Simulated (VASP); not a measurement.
# CdGeAs2: molecular dynamics, part 2 of 3

What do the atoms of CdGeAs2 do when heated? The start is a computed cell from the Materials Project.

VASP 6.6.1; PBE with D3(BJ); plane waves and PAW (Cd, As, Ge).

So far. Step 2 (Relax the host): The run ended after 5 ionic steps, 0.007 eV below its first step, once forces and stress met EDIFFG = -0.02.

## 3. Molecular dynamics

System of this step: CdGeAs2. Symmetry: I-42d, No. 122, tetragonal system. Conventional cell: a = 5.979 Å, b = 5.979 Å, c = 11.310 Å, α = 90.00°, β = 90.00°, γ = 90.00°. Cd has 4 As at 2.64 Å nearest. Nearest to As lie 2 Ge at 2.46 Å and 2 Cd at 2.64 Å. Ge has 4 As at 2.46 Å nearest. Farther neighbours are not listed.

Few k-points, a looser threshold and, at fixed cell, a modest cutoff make many steps affordable, at some cost in the accuracy of forces and more in that of pressure. The electronic smearing is set to the highest ionic temperature of the stage, and to no less than 300 K.

Contents of INCAR:

```
SYSTEM = CdGeAs2
PREC = Normal
ENCUT = 240
EDIFF = 1E-04
NELM = 120
ISMEAR = -1
SIGMA = 0.0431
LREAL = Auto
ALGO = VeryFast
GGA = PE
IVDW = 12
NBANDS = 128
LWAVE = .FALSE.
LCHARG = .FALSE.
NCORE = 4
LASPH = .TRUE.
IBRION = 0
NSW = 250
POTIM = 2
TEBEG = 500
TEEND = 500
ISYM = 0
ISIF = 2
NELMIN = 4
MAXMIX = 40
NBLOCK = 1
RANDOM_SEED = 775650 0 0
NWRITE = 1
MDALGO = 4
NHC_NCHAINS = 3
NHC_PERIOD = 40
```

Contents of POSCAR:

```
CdGeAs2
1.0
    0.0000000000      0.0000000000     11.3100880616
    5.9791170314     -5.9791170314      0.0000000000
    5.9791170314      5.9791170314    -11.3100880616
Cd As Ge
8 16 8
Direct
    0.5000000000      0.0000000000      0.0000000000
    0.5000000000      0.0000000000      0.5000000000
    0.0000000000      0.5000000000      0.0000000000
    0.0000000000      0.5000000000      0.5000000000
    0.5000000000      0.2500000000      0.2500000000
    0.5000000000      0.2500000000      0.7500000000
    0.0000000000      0.7500000000      0.2500000000
    0.0000000000      0.7500000000      0.7500000000
    0.1121483995      0.0128516005      0.2371483995
    0.1121483995      0.0128516005      0.7371483995
    0.6121483995      0.5128516005      0.2371483995
    0.6121483995      0.5128516005      0.7371483995
    0.6378516005      0.2628516005      0.0128516005
    0.6378516005      0.2628516005      0.5128516005
    0.1378516005      0.7628516005      0.0128516005
    0.1378516005      0.7628516005      0.5128516005
    0.6378516005      0.9871483995      0.2628516005
    0.6378516005      0.9871483995      0.7628516005
    0.1378516005      0.4871483995      0.2628516005
    0.1378516005      0.4871483995      0.7628516005
    0.6121483995      0.7371483995      0.4871483995
    0.6121483995      0.7371483995      0.9871483995
    0.1121483995      0.2371483995      0.4871483995
    0.1121483995      0.2371483995      0.9871483995
    0.5000000000      0.7500000000      0.2500000000
    0.5000000000      0.7500000000      0.7500000000
    0.0000000000      0.2500000000      0.2500000000
    0.0000000000      0.2500000000      0.7500000000
    0.0000000000      0.0000000000      0.0000000000
    0.0000000000      0.0000000000      0.5000000000
    0.5000000000      0.5000000000      0.0000000000
    0.5000000000      0.5000000000      0.5000000000
```

Contents of KPOINTS:

```
Automatic mesh
0
Gamma
1 1 1
0 0 0
```

PAW data sets: Cd, As and Ge (PBE family, release 64).

Run with:

```sh
$ mpirun -np 4 vasp_gam
```

The log of the run:

```text
[banner, memory and clock lines left out]
running    4 mpi-ranks, on    1 nodes
 distrk:  each k-point on    4 cores,    1 groups
 distr:  one band on    4 cores,    1 groups

 POSCAR found type information on POSCAR CdAsGe
 POSCAR found :  3 types and      32 ions
 LDA part: xc-table for (Slater+PW92), standard interpolation
 POSCAR, INCAR and KPOINTS ok, starting setup
 FFT: planning ... GRIDC
 FFT: planning ... GRID_SOFT
 FFT: planning ... GRID
 WAVECAR not read
 prediction of wavefunctions initialized - no I/O
 entering main loop
       N       E                     dE             d eps       ncg     rms          rms(c)
RMM:   1     0.194260537159E+04    0.19426E+04   -0.51268E+04   128   0.712E+02
RMM:   2     0.390331777794E+03   -0.15523E+04   -0.16337E+04   128   0.233E+02
RMM:   3     0.596715055507E+02   -0.33066E+03   -0.43196E+03   128   0.111E+02
RMM:   4    -0.424395472019E+02   -0.10211E+03   -0.11159E+03   128   0.597E+01
RMM:   5    -0.842685072248E+02   -0.41829E+02   -0.34953E+02   128   0.299E+01
RMM:   6    -0.101176934168E+03   -0.16908E+02   -0.13112E+02   128   0.176E+01
RMM:   7    -0.107317564336E+03   -0.61406E+01   -0.53884E+01   128   0.100E+01
RMM:   8    -0.110144485338E+03   -0.28269E+01   -0.24787E+01   128   0.629E+00
RMM:   9    -0.112204447957E+03   -0.20600E+01   -0.19291E+01   278   0.378E+00
RMM:  10    -0.112464715190E+03   -0.26027E+00   -0.24728E+00   277   0.133E+00
RMM:  11    -0.112500911075E+03   -0.36196E-01   -0.26619E-01   282   0.534E-01
RMM:  12    -0.112505021829E+03   -0.41108E-02   -0.37385E-02   281   0.219E-01    0.166E+01
RMM:  13    -0.108353800061E+03    0.41512E+01   -0.11471E+01   457   0.720E+00    0.115E+01
RMM:  14    -0.107850519180E+03    0.50328E+00   -0.18761E+00   360   0.199E+00    0.449E+00
RMM:  15    -0.107851908636E+03   -0.13895E-02   -0.12812E-01   257   0.105E+00    0.552E-01
RMM:  16    -0.107858417726E+03   -0.65091E-02   -0.17843E-02   257   0.340E-01    0.172E-01
RMM:  17    -0.107861075432E+03   -0.26577E-02   -0.61301E-03   257   0.159E-01    0.934E-02
RMM:  18    -0.107861631215E+03   -0.55578E-03   -0.11768E-03   232   0.798E-02    0.515E-02
RMM:  19    -0.107861664647E+03   -0.33432E-04   -0.28553E-04   175   0.383E-02
      1 T=   500. E= -.11658313E+03 F= -.11858762E+03 E0= -.11854541E+03  EK= 0.20045E+01 SP= -.66E-05 SK= 0.67E-05
 bond charge predicted
       N       E                     dE             d eps       ncg     rms          rms(c)
RMM:   1    -0.107826455299E+03    0.35176E-01   -0.52914E+00   256   0.574E+00    0.618E-01
RMM:   2    -0.107852293792E+03   -0.25838E-01   -0.28897E-01   256   0.147E+00    0.139E-01
RMM:   3    -0.107856115736E+03   -0.38219E-02   -0.40400E-02   261   0.520E-01    0.177E-01
RMM:   4    -0.107856561061E+03   -0.44533E-03   -0.63607E-03   268   0.214E-01    0.157E-01
RMM:   5    -0.107856427000E+03    0.13406E-03   -0.16105E-03   252   0.103E-01    0.481E-02
RMM:   6    -0.107856427193E+03   -0.19261E-06   -0.17931E-04   159   0.348E-02
      2 T=   499. E= -.11658365E+03 F= -.11858239E+03 E0= -.11853999E+03  EK= 0.19987E+01 SP= -.60E-04 SK= 0.61E-04
[... from here on, the cycles between the ionic steps are left out ...]
      5 T=   474. E= -.11658387E+03 F= -.11848209E+03 E0= -.11843870E+03  EK= 0.18984E+01 SP= -.71E-03 SK= 0.55E-03
      9 T=   402. E= -.11658291E+03 F= -.11819057E+03 E0= -.11814512E+03  EK= 0.16101E+01 SP= -.47E-02 SK= 0.23E-02
     13 T=   312. E= -.11658145E+03 F= -.11782295E+03 E0= -.11777505E+03  EK= 0.12514E+01 SP= -.18E-01 SK= 0.78E-02
     17 T=   239. E= -.11658017E+03 F= -.11751672E+03 E0= -.11746653E+03  EK= 0.96056E+00 SP= -.47E-01 SK= 0.23E-01
     21 T=   209. E= -.11657906E+03 F= -.11737470E+03 E0= -.11732277E+03  EK= 0.84080E+00 SP= -.99E-01 SK= 0.54E-01
     25 T=   227. E= -.11657764E+03 F= -.11741722E+03 E0= -.11736430E+03  EK= 0.91631E+00 SP= -.18E+00 SK= 0.99E-01
     29 T=   280. E= -.11657554E+03 F= -.11757821E+03 E0= -.11752508E+03  EK= 0.11280E+01 SP= -.27E+00 SK= 0.15E+00
     33 T=   339. E= -.11657369E+03 F= -.11774799E+03 E0= -.11769518E+03  EK= 0.13681E+01 SP= -.39E+00 SK= 0.19E+00
     37 T=   380. E= -.11657316E+03 F= -.11783067E+03 E0= -.11777830E+03  EK= 0.15331E+01 SP= -.50E+00 SK= 0.22E+00
     41 T=   390. E= -.11657396E+03 F= -.11778750E+03 E0= -.11773537E+03  EK= 0.15703E+01 SP= -.59E+00 SK= 0.24E+00
     45 T=   373. E= -.11657531E+03 F= -.11765062E+03 E0= -.11759827E+03  EK= 0.15022E+01 SP= -.68E+00 SK= 0.25E+00
     49 T=   352. E= -.11657637E+03 F= -.11750838E+03 E0= -.11745530E+03  EK= 0.14162E+01 SP= -.74E+00 SK= 0.26E+00
     53 T=   350. E= -.11657696E+03 F= -.11745178E+03 E0= -.11739740E+03  EK= 0.14078E+01 SP= -.79E+00 SK= 0.26E+00
     57 T=   371. E= -.11657742E+03 F= -.11748896E+03 E0= -.11743290E+03  EK= 0.14905E+01 SP= -.84E+00 SK= 0.26E+00
     61 T=   392. E= -.11657771E+03 F= -.11752757E+03 E0= -.11746996E+03  EK= 0.15746E+01 SP= -.88E+00 SK= 0.25E+00
     65 T=   388. E= -.11657790E+03 F= -.11747043E+03 E0= -.11741222E+03  EK= 0.15621E+01 SP= -.92E+00 SK= 0.25E+00
     69 T=   356. E= -.11657787E+03 F= -.11729915E+03 E0= -.11724226E+03  EK= 0.14336E+01 SP= -.96E+00 SK= 0.24E+00
     73 T=   310. E= -.11657760E+03 F= -.11707093E+03 E0= -.11701777E+03  EK= 0.12463E+01 SP= -.10E+01 SK= 0.25E+00
     77 T=   270. E= -.11657722E+03 F= -.11687289E+03 E0= -.11682536E+03  EK= 0.10885E+01 SP= -.11E+01 SK= 0.26E+00
     81 T=   257. E= -.11657660E+03 F= -.11677846E+03 E0= -.11673723E+03  EK= 0.10365E+01 SP= -.11E+01 SK= 0.28E+00
     85 T=   279. E= -.11657557E+03 F= -.11681699E+03 E0= -.11678165E+03  EK= 0.11243E+01 SP= -.12E+01 SK= 0.31E+00
     89 T=   331. E= -.11657417E+03 F= -.11696451E+03 E0= -.11693414E+03  EK= 0.13328E+01 SP= -.13E+01 SK= 0.33E+00
     93 T=   397. E= -.11657293E+03 F= -.11715986E+03 E0= -.11713325E+03  EK= 0.16018E+01 SP= -.14E+01 SK= 0.34E+00
     97 T=   462. E= -.11657235E+03 F= -.11733672E+03 E0= -.11731258E+03  EK= 0.18610E+01 SP= -.14E+01 SK= 0.33E+00
    101 T=   512. E= -.11657269E+03 F= -.11745337E+03 E0= -.11743040E+03  EK= 0.20613E+01 SP= -.15E+01 SK= 0.32E+00
    105 T=   544. E= -.11657352E+03 F= -.11750124E+03 E0= -.11747838E+03  EK= 0.21876E+01 SP= -.16E+01 SK= 0.30E+00
    109 T=   561. E= -.11657457E+03 F= -.11750003E+03 E0= -.11747640E+03  EK= 0.22559E+01 SP= -.16E+01 SK= 0.27E+00
    113 T=   573. E= -.11657562E+03 F= -.11748703E+03 E0= -.11746197E+03  EK= 0.23023E+01 SP= -.16E+01 SK= 0.25E+00
    117 T=   589. E= -.11657660E+03 F= -.11750014E+03 E0= -.11747331E+03  EK= 0.23653E+01 SP= -.17E+01 SK= 0.22E+00
    121 T=   613. E= -.11657776E+03 F= -.11755676E+03 E0= -.11752848E+03  EK= 0.24620E+01 SP= -.17E+01 SK= 0.20E+00
    125 T=   643. E= -.11657938E+03 F= -.11764556E+03 E0= -.11761682E+03  EK= 0.25795E+01 SP= -.17E+01 SK= 0.18E+00
    129 T=   671. E= -.11658142E+03 F= -.11774071E+03 E0= -.11771257E+03  EK= 0.26886E+01 SP= -.17E+01 SK= 0.16E+00
    133 T=   691. E= -.11658386E+03 F= -.11782417E+03 E0= -.11779711E+03  EK= 0.27675E+01 SP= -.17E+01 SK= 0.15E+00
    137 T=   705. E= -.11658654E+03 F= -.11790305E+03 E0= -.11787655E+03  EK= 0.28203E+01 SP= -.17E+01 SK= 0.15E+00
    141 T=   716. E= -.11658969E+03 F= -.11799671E+03 E0= -.11796956E+03  EK= 0.28633E+01 SP= -.16E+01 SK= 0.15E+00
    145 T=   728. E= -.11659295E+03 F= -.11811742E+03 E0= -.11808817E+03  EK= 0.29068E+01 SP= -.15E+01 SK= 0.17E+00
    149 T=   737. E= -.11659642E+03 F= -.11825639E+03 E0= -.11822422E+03  EK= 0.29404E+01 SP= -.15E+01 SK= 0.19E+00
    153 T=   738. E= -.11659960E+03 F= -.11838660E+03 E0= -.11835190E+03  EK= 0.29387E+01 SP= -.14E+01 SK= 0.22E+00
    157 T=   725. E= -.11660153E+03 F= -.11848478E+03 E0= -.11844941E+03  EK= 0.28857E+01 SP= -.13E+01 SK= 0.25E+00
    161 T=   700. E= -.11660186E+03 F= -.11854155E+03 E0= -.11850845E+03  EK= 0.27835E+01 SP= -.11E+01 SK= 0.29E+00
    165 T=   666. E= -.11660066E+03 F= -.11856076E+03 E0= -.11853282E+03  EK= 0.26487E+01 SP= -.10E+01 SK= 0.31E+00
    169 T=   629. E= -.11659873E+03 F= -.11855752E+03 E0= -.11853610E+03  EK= 0.25054E+01 SP= -.88E+00 SK= 0.33E+00
    173 T=   596. E= -.11659658E+03 F= -.11854850E+03 E0= -.11853294E+03  EK= 0.23742E+01 SP= -.76E+00 SK= 0.33E+00
    177 T=   569. E= -.11659470E+03 F= -.11854756E+03 E0= -.11853611E+03  EK= 0.22683E+01 SP= -.65E+00 SK= 0.33E+00
    181 T=   549. E= -.11659337E+03 F= -.11856055E+03 E0= -.11855149E+03  EK= 0.21904E+01 SP= -.54E+00 SK= 0.32E+00
    185 T=   535. E= -.11659240E+03 F= -.11858274E+03 E0= -.11857483E+03  EK= 0.21329E+01 SP= -.45E+00 SK= 0.31E+00
    189 T=   523. E= -.11659150E+03 F= -.11860710E+03 E0= -.11859956E+03  EK= 0.20865E+01 SP= -.36E+00 SK= 0.29E+00
    193 T=   516. E= -.11659072E+03 F= -.11864596E+03 E0= -.11863834E+03  EK= 0.20613E+01 SP= -.28E+00 SK= 0.28E+00
    197 T=   521. E= -.11659048E+03 F= -.11872475E+03 E0= -.11871681E+03  EK= 0.20800E+01 SP= -.21E+00 SK= 0.26E+00
    201 T=   534. E= -.11659098E+03 F= -.11883519E+03 E0= -.11882682E+03  EK= 0.21312E+01 SP= -.14E+00 SK= 0.25E+00
    205 T=   540. E= -.11659152E+03 F= -.11892043E+03 E0= -.11891174E+03  EK= 0.21568E+01 SP= -.65E-01 SK= 0.24E+00
    209 T=   532. E= -.11659136E+03 F= -.11894587E+03 E0= -.11893732E+03  EK= 0.21232E+01 SP= 0.50E-02 SK= 0.23E+00
    213 T=   523. E= -.11659094E+03 F= -.11896755E+03 E0= -.11895977E+03  EK= 0.20873E+01 SP= 0.74E-01 SK= 0.21E+00
    217 T=   537. E= -.11659121E+03 F= -.11908192E+03 E0= -.11907533E+03  EK= 0.21435E+01 SP= 0.14E+00 SK= 0.20E+00
    221 T=   576. E= -.11659248E+03 F= -.11930229E+03 E0= -.11929690E+03  EK= 0.23004E+01 SP= 0.21E+00 SK= 0.20E+00
    225 T=   616. E= -.11659456E+03 F= -.11953402E+03 E0= -.11952958E+03  EK= 0.24584E+01 SP= 0.29E+00 SK= 0.20E+00
    229 T=   631. E= -.11659596E+03 F= -.11967672E+03 E0= -.11967289E+03  EK= 0.25161E+01 SP= 0.36E+00 SK= 0.20E+00
    233 T=   612. E= -.11659646E+03 F= -.11969194E+03 E0= -.11968839E+03  EK= 0.24386E+01 SP= 0.45E+00 SK= 0.21E+00
    237 T=   566. E= -.11659579E+03 F= -.11960298E+03 E0= -.11959947E+03  EK= 0.22575E+01 SP= 0.54E+00 SK= 0.21E+00
    241 T=   511. E= -.11659415E+03 F= -.11946717E+03 E0= -.11946361E+03  EK= 0.20385E+01 SP= 0.63E+00 SK= 0.20E+00
    245 T=   463. E= -.11659226E+03 F= -.11934464E+03 E0= -.11934108E+03  EK= 0.18459E+01 SP= 0.72E+00 SK= 0.19E+00
    249 T=   433. E= -.11659061E+03 F= -.11928340E+03 E0= -.11927983E+03  EK= 0.17276E+01 SP= 0.80E+00 SK= 0.17E+00
 bond charge predicted
 prediction of wavefunctions
       N       E                     dE             d eps       ncg     rms          rms(c)
RMM:   1    -0.108531817436E+03    0.23979E-02   -0.93642E-03   269   0.100E-01    0.757E-03
RMM:   2    -0.108531946711E+03   -0.12927E-03   -0.12774E-03   225   0.534E-02    0.566E-03
RMM:   3    -0.108531967068E+03   -0.20357E-04   -0.20642E-04   163   0.231E-02    0.495E-03
RMM:   4    -0.108531970726E+03   -0.36579E-05   -0.39075E-05   126   0.113E-02
    250 T=   429. E= -.11659028E+03 F= -.11928102E+03 E0= -.11927742E+03  EK= 0.17127E+01 SP= 0.82E+00 SK= 0.16E+00
 bond charge predicted
 prediction of wavefunctions
 wavefunctions rotated
```

It took 32 min on 4 MPI ranks of Intel Xeon Platinum 8259CL at 2.50GHz (Skylake/Cascade Lake), shared host; peak memory 0.84 GiB.

[end of part 2 of 3]

[Lines on the potential files, build, host, timing and source positions are cut from VASP's logs without a mark.]

[Logs are printed without paths, hosts, clocks, repeated set-up lines and the standing remarks that a program may print on its own settings, such as how far it seeks lower states.]

[Hosts, paths, dates, database ids (printed as entryN), source tags and the programs' standing remarks are cut or masked in the printed files.]

[Runs that stopped without an error message from VASP are left out.]
